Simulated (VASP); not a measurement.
Wanted: the native input for a VASP 6.6.1 run.

* Task: single point
* Functional: r2SCAN
* Dispersion: D3(BJ)
* Potentials or basis: VASP PAW PBE potentials, release 64 (Li_sv, B, H)
* Cutoff: 520 eV
* k mesh: 2 × 2 × 2
* Occupations: fermi-dirac, width 0.05 eV
* Spin: no spin polarisation
* Dipole correction: no
* Further INCAR settings: LREAL = Auto; ALGO = Normal; EDIFF = 1e-06; NBANDS = 38

LiBH4:

```xyz
24
Lattice="0.0000 0.0000 5.3977 6.5784 -2.7066 2.6989 6.5784 2.7066 2.6989" Properties=species:S:1:pos:R:3 pbc="T T T"
Li   -0.1343    0.1599    0.2471
Li    3.2987   -0.1252    5.2867
Li    6.3401    0.0686    5.5085
Li    9.7724    0.0106    5.5558
B     8.1181   -1.4382    4.1256
B     5.1025   -1.3579    6.6683
B     8.2779    1.2713    6.6951
B     5.0509    1.4994    4.0021
H     8.1778   -1.0640    5.2480
H     4.7077   -2.0356    2.1349
H     7.6802    1.9166    5.9609
H     5.9679    1.1230    3.3556
H     2.8259   -1.2394    3.7067
H     4.0911    1.0280    3.4588
H     1.5598    0.0899    1.4623
H     5.2411   -0.2428    7.1052
H     8.1817    1.7000    7.8054
H     5.0087    1.3049    5.1826
H     7.1217   -0.8812    3.7080
H     5.9993   -1.8279    6.0647
H     8.9709   -1.2185    8.6627
H    10.7658    1.1242    8.5807
H     8.1442    0.0931    6.7103
H    11.5224   -0.0125    6.7170
```

These files were run (other wordings do the same):

POSCAR

```
LiBH4
1.0
    0.0000000000      0.0000000000      5.3977380000
    6.5783880000     -2.7065700000      2.6988690000
    6.5783880000      2.7065700000      2.6988690000
Li B H
4 4 16
Direct
    0.0559861032     -0.0397469002      0.0193315644
    0.7287062729      0.2738514223      0.2275936126
    0.5386315050      0.4692157057      0.4945614385
    0.2865174542      0.7408073549      0.7447237509
    0.1472921030      0.8827148909      0.3513412335
    0.8475648864      0.6386755293      0.1369704192
    0.6111790085      0.3943194481      0.8640283417
    0.3575391699      0.1069083896      0.6608936920
    0.3506934724      0.8181243921      0.4250069039
    0.0377019068      0.7338635360     -0.0182322901
    0.5205881309      0.2296804630      0.9378092016
    0.1680688504      0.2461408187      0.6610571149
    0.4719269206      0.4437480412     -0.0141747171
    0.3298368988      0.1210417779      0.5008582985
    0.1523548974      0.1019471440      0.1351626160
    0.9179717035      0.4432112886      0.3535036513
    0.8241881056      0.3078114482      0.9359126982
    0.5794493659      0.1396320031      0.6217551331
    0.1456592012      0.7040842882      0.3785061580
    0.6675776710      0.7936638858      0.1183072536
    0.9230295951      0.9069467771      0.4567459695
    0.7714140470      0.6105905417      1.0259502036
    0.6241570669      0.6018129408      0.6362107210
    0.3686332964      0.8780860578      0.8734676663
```

INCAR.step1

```
SYSTEM = LiBH4
PREC = Accurate
ENCUT = 520
ISMEAR = -1
SIGMA = 0.05
LREAL = Auto
LASPH = .True.
NELM = 100
NBANDS = 38
GGA = PE
ALGO = Normal
EDIFF = 1E-4
LWAVE = .True.
LCHARG = .False.
```

INCAR.step2

```
SYSTEM = LiBH4
PREC = Accurate
ENCUT = 520
EDIFF = 1E-6
ISMEAR = -1
SIGMA = 0.05
LREAL = Auto
LASPH = .True.
NELM = 100
ALGO = Normal
ISIF = 2
LWAVE = .False.
LCHARG = .False.
METAGGA = R2SCAN
LMIXTAU = .True.
IVDW = 12
VDW_S6 = 1.0
VDW_S8 = 0.78981345
VDW_A1 = 0.49484001
VDW_A2 = 5.73083694
NBANDS = 38
ISTART = 1
```

KPOINTS

```
Automatic mesh
0
Gamma
  2 2 2
  0 0 0
```

Potentials or basis: VASP PAW PBE potentials, release 64 (Li_sv, B, H).

The run is started by

```bash
$ cat potpaw_PBE.64/Li_sv/POTCAR potpaw_PBE.64/B/POTCAR potpaw_PBE.64/H/POTCAR > POTCAR
$ cp INCAR.step1 INCAR
$ mpirun -np 1 vasp_std > vasp.out
$ cp INCAR.step2 INCAR
$ mpirun -np 1 vasp_std > vasp.out
```

It gave:

- Largest force: 1.582 eV/Å
- Band gap on the k mesh: 5.52 eV, indirect (least direct gap 5.77 eV)
- Dispersion energy per atom: -0.040 eV

Caveat: the k mesh is coarse (spacing up to 0.63 Å⁻¹), so the values aren't converged; the PAW data sets were made with another functional, which shifts forces and pressure a little.

It took 13 min on 1 thread of Intel(R) Xeon(R) Platinum 8488C (Sapphire Rapids), on a shared host, peak memory 0.44 GiB.
